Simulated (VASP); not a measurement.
# MoS₂: kernels and solvers of the Casida equation on one ground state

MoS₂, R3m (no. 160), 3 atoms in the cell. HSE06, TDDFT by the Casida equation; PAW potentials Mo_sv_GW, S_GW (PBE set).

## Input

INCAR.step1:
```
EDIFF = 1E-5
ENCUT = 350
ISMEAR = 0
KPAR = 4
LASPH = True
LCHARG = False
LWAVE = True
NBANDS = 29
PREC = Accurate
SIGMA = 0.02
```

INCAR.step2:
```
ALGO = Normal
CSHIFT = 0.1
EDIFF = 1E-7
ENCUT = 350
GGA = PE
HFSCREEN = 0.2
ISMEAR = 0
ISTART = 1
KPAR = 4
LASPH = True
LCHARG = False
LHFCALC = True
LOPTICS = True
LWAVE = True
NBANDS = 29
NEDOS = 2000
PREC = Accurate
PRECFOCK = Fast
SIGMA = 0.02
```

INCAR.step3:
```
ALGO = TDHF
ANTIRES = 0
CSHIFT = 0.15
EDIFF = 1E-7
ENCUT = 350
ENCUTGW = 150
GGA = PE
HFSCREEN = 0.2
IBSE = 2
ISMEAR = 0
ISTART = 1
KPAR = 4
LADDER = True
LASPH = True
LCHARG = False
LFXC = True
LHARTREE = True
LHFCALC = True
LWAVE = False
NBANDS = 29
NBANDSO = 4
NBANDSV = 4
NBSEEIG = 4
NOMEGA = 1000
OMEGAMAX = 25
PREC = Accurate
PRECFOCK = Fast
SIGMA = 0.02
```

INCAR.step4, as INCAR.step3 but for:
```
- ANTIRES = 0
+ ANTIRES = 1
```

INCAR.step5 changes the same tag again: ANTIRES = 2.

INCAR.step6, as INCAR.step5 but for:
```
- ANTIRES = 2
- LADDER = True
- LFXC = True
- LHARTREE = True
+ ANTIRES = 0
+ LADDER = False
+ LFXC = False
+ LHARTREE = False
```

INCAR.step7, as INCAR.step6 but for:
```
- ANTIRES = 0
- LHARTREE = False
+ ANTIRES = 2
+ LHARTREE = True
```

INCAR.step8, as INCAR.step7 but for:
```
- ANTIRES = 2
- IBSE = 2
- LADDER = False
- LFXC = False
+ ANTIRES = 0
+ BSEPREC = High
+ IBSE = 3
+ LADDER = True
+ LFXC = True
```

INCAR.step9, as INCAR.step8 but for:
```
- BSEPREC = High
- IBSE = 3
+ IBSE = 1
```

INCAR.step10, as INCAR.step9 but for:
```
- IBSE = 1
+ IBSE = 0
```

INCAR.step11, as INCAR.step10 but for:
```
- IBSE = 0
+ IBSE = 2
+ LTRIPLET = True
```

INCAR.step12, as INCAR.step11 but for:
```
- LHARTREE = True
- LTRIPLET = True
+ LHARTREE = False
```

INCAR.step13, as INCAR.step12 but for:
```
- LFXC = True
- LHARTREE = False
+ LFXC = False
+ LHARTREE = True
```

INCAR.step14, as INCAR.step13 but for:
```
- IBSE = 2
- KPAR = 4
- LFXC = False
+ IBSE = 0
+ LFXC = True
```

KPOINTS:
```
k-points
0
Gamma
  4 4 4
```

POSCAR:
```
MoS2
1.0
    1.5800000000      0.9122134253      6.1500000000
   -1.5800000000      0.9122134253      6.1500000000
    0.0000000000     -1.8244268506      6.1500000000
Mo S
1 2
Direct
    0.0000000000      0.0000000000      0.0000000000
    0.4170000000      0.4170000000      0.4170000000
    0.2500000000      0.2500000000      0.2500000000
```

Commands (each step's output is kept before the next begins):
```
cat potpaw_PBE.64/Mo_sv_GW/POTCAR potpaw_PBE.64/S_GW/POTCAR > POTCAR
cp INCAR.step1 INCAR
mpirun -np 4 vasp_std > vasp.out
cp INCAR.step2 INCAR
mpirun -np 4 vasp_std > vasp.out
cp INCAR.step3 INCAR
mpirun -np 4 vasp_std > vasp.out
cp INCAR.step4 INCAR
mpirun -np 4 vasp_std > vasp.out
cp INCAR.step5 INCAR
mpirun -np 4 vasp_std > vasp.out
cp INCAR.step6 INCAR
mpirun -np 4 vasp_std > vasp.out
cp INCAR.step7 INCAR
mpirun -np 4 vasp_std > vasp.out
cp INCAR.step8 INCAR
mpirun -np 4 vasp_std > vasp.out
cp INCAR.step9 INCAR
mpirun -np 4 vasp_std > vasp.out
cp INCAR.step10 INCAR
mpirun -np 4 vasp_std > vasp.out
cp INCAR.step11 INCAR
mpirun -np 4 vasp_std > vasp.out
cp INCAR.step12 INCAR
mpirun -np 4 vasp_std > vasp.out
cp INCAR.step13 INCAR
mpirun -np 4 vasp_std > vasp.out
cp INCAR.step14 INCAR
mpirun -np 1 vasp_std > vasp.out
```

## Result

- Direct gap on the mesh (eV): 2.85
- Gap on the mesh (eV): 1.76
- Bands: 29

One ground state, settings moved in the last step alone:

| Settings | ε at zero frequency | First excitation (eV) | First bright (eV) | Time (s) |
|---|---|---|---|---|
| LOPTICS | 9.71 | – | – | 1974 |
| full kernel, Tamm-Dancoff | 8.00 | 2.721 | 2.893 | 42 |
| full kernel, ANTIRES 1 | 7.95 | 2.727 | 2.905 | 51 |
| full kernel, ANTIRES 2 | 7.95 | 2.721 | 2.891 | 54 |
| independent particles | 7.49 | 2.852 | 2.852 | 9 |
| RPA: Hartree term alone, ANTIRES 2 | 6.52 | 2.857 | 3.034 | 28 |
| Lanczos (IBSE 3) | 8.00 | – | – | 40 |
| time evolution (IBSE 1) | 8.00 | – | – | 49 |
| KPAR with the old driver (IBSE 0) | – | – | – | no result |
| triplet | – | 2.708 | – | 24 |
| ladder without the Hartree term | 8.69 | 2.708 | 2.819 | 22 |
| without the local kernel | 7.85 | 2.729 | 2.903 | 28 |
| old driver (IBSE 0) on one core | 8.00 | 2.721 | 2.893 | 129 |

Make-up of the lowest excitation in the first BSE or Casida row on this mesh, one of several of nearly equal energy, so its shares depend on the choice among them:

| k point | From band | To band | Share |
|---|---|---|---|
| 0.500 0.500 0.500 | 13 | 15 | 0.45 |
| 0.500 0.500 0.500 | 13 | 14 | 0.42 |
| 0.250 0.250 0.250 | 13 | 15 | 0.03 |
| -0.250 -0.250 -0.250 | 13 | 15 | 0.03 |
| -0.250 -0.250 -0.250 | 13 | 14 | 0.03 |
| 0.250 0.250 0.250 | 13 | 14 | 0.03 |

Limits: The 4×4×4 mesh is coarse for a spectrum: peaks stand apart that a denser mesh merges, and ε at zero frequency comes out too high; the pairs hold 4 valence and 4 conduction bands, and what lies beyond is missing from ε; ε and the spectrum are means over the tensor's diagonal, which can differ by direction here.

VASP 6.6.1 took 2488 s on 4 cores (AMD EPYC 7R43 (Zen 3)), a shared host.
